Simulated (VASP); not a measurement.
Crystal: CSO.

```
S O C
1.0
     3.20370    1.84966    1.96805
    -3.20370    1.84966    1.96805
     0.00000   -3.69931    1.96805
S O C
1 1 1
Direct
  0.54100 0.54100 0.54100
  0.99149 0.99149 0.99149
  0.79770 0.79770 0.79770
```

The cell comes from a database or a generator and needn't be the stable form of this composition.

The cell isn't the ideal one: volume scaled by 0.92.

```yaml
Program: VASP 6.6.1
Task: relaxation of cell and atoms
Functional: optPBE-vdW
Potentials_or_basis: VASP PAW PBE potentials, release 64 (S, O, C)
Cutoff: 600 eV
k_mesh: 7 × 7 × 7
Occupations: tetrahedron
Spin: no spin polarisation
```

At the start: pressure 5.8 GPa; volume 23.32 Å³/atom.

**Question.** How do energy, volume and symmetry change on relaxing?

**Answer.** Over 28 steps the energy falls by 43.0 meV/atom and the volume is 21.35 Å³/atom (-8.5 %); space group R3m (No. 160, to 0.05 Å).

Step by step:
```tsv
step	energy change (eV)	largest force (eV/Å)	pressure (GPa)	volume (Å³)
1	0.0000	3.7593	5.79	69.97
2	3.9063	10.1314	-19.31	78.43
3	0.1796	5.7958	-7.80	72.08
4	-0.0789	2.6882	-2.24	70.88
5	-0.0972	2.1957	-0.80	70.62
6	-0.1005	1.8822	0.07	70.47
7	0.2576	7.3631	-2.32	71.52
8	-0.1173	0.1466	-0.78	70.64
9	-0.1174	0.1710	-0.71	70.63
10	-0.1174	0.1809	-0.69	70.62
11	-0.1093	1.3243	1.23	69.90
12	-0.1180	0.1062	-0.32	70.48
13	-0.1193	0.1197	-0.27	70.03
14	-0.1219	0.3578	-0.07	68.69
15	-0.1220	0.9652	0.38	66.06
16	-0.1229	0.6589	0.15	67.37
17	-0.1231	0.6470	0.15	67.31
18	-0.1236	0.6133	0.16	67.14
19	-0.1246	0.5445	0.18	66.81
20	-0.1262	0.4073	0.23	66.14
21	-0.1282	0.2345	0.33	64.81
22	-0.1265	0.4170	0.62	62.21
23	-0.1285	0.1870	0.41	64.06
24	-0.1288	0.0992	0.22	64.06
25	-0.1289	0.0812	0.00	64.05
26	-0.1289	0.0750	0.03	64.05
27	-0.1289	0.0309	0.02	64.06
28	-0.1289	0.0023	0.02	64.06
```

Final structure:
```
S O C
1.0
     3.07524    1.77549    1.95541
    -3.07524    1.77549    1.95541
     0.00000   -3.55098    1.95541
S O C
1 1 1
Direct
  0.53240 0.53240 0.53240
  0.99928 0.99928 0.99928
  0.79852 0.79852 0.79852
```

Caveat: the standard files for N, O and F lose accuracy on very short bonds; the PAW data sets were made with another functional, which shifts forces and pressure a little.

The optPBE-vdW cell relaxation behind this (3 atoms in its input) took 20 min of wall time on one MPI rank of AMD EPYC 9R45 (Zen 5). Command: `mpirun -np 1 vasp_std > vasp.out`. The host was shared with other jobs.
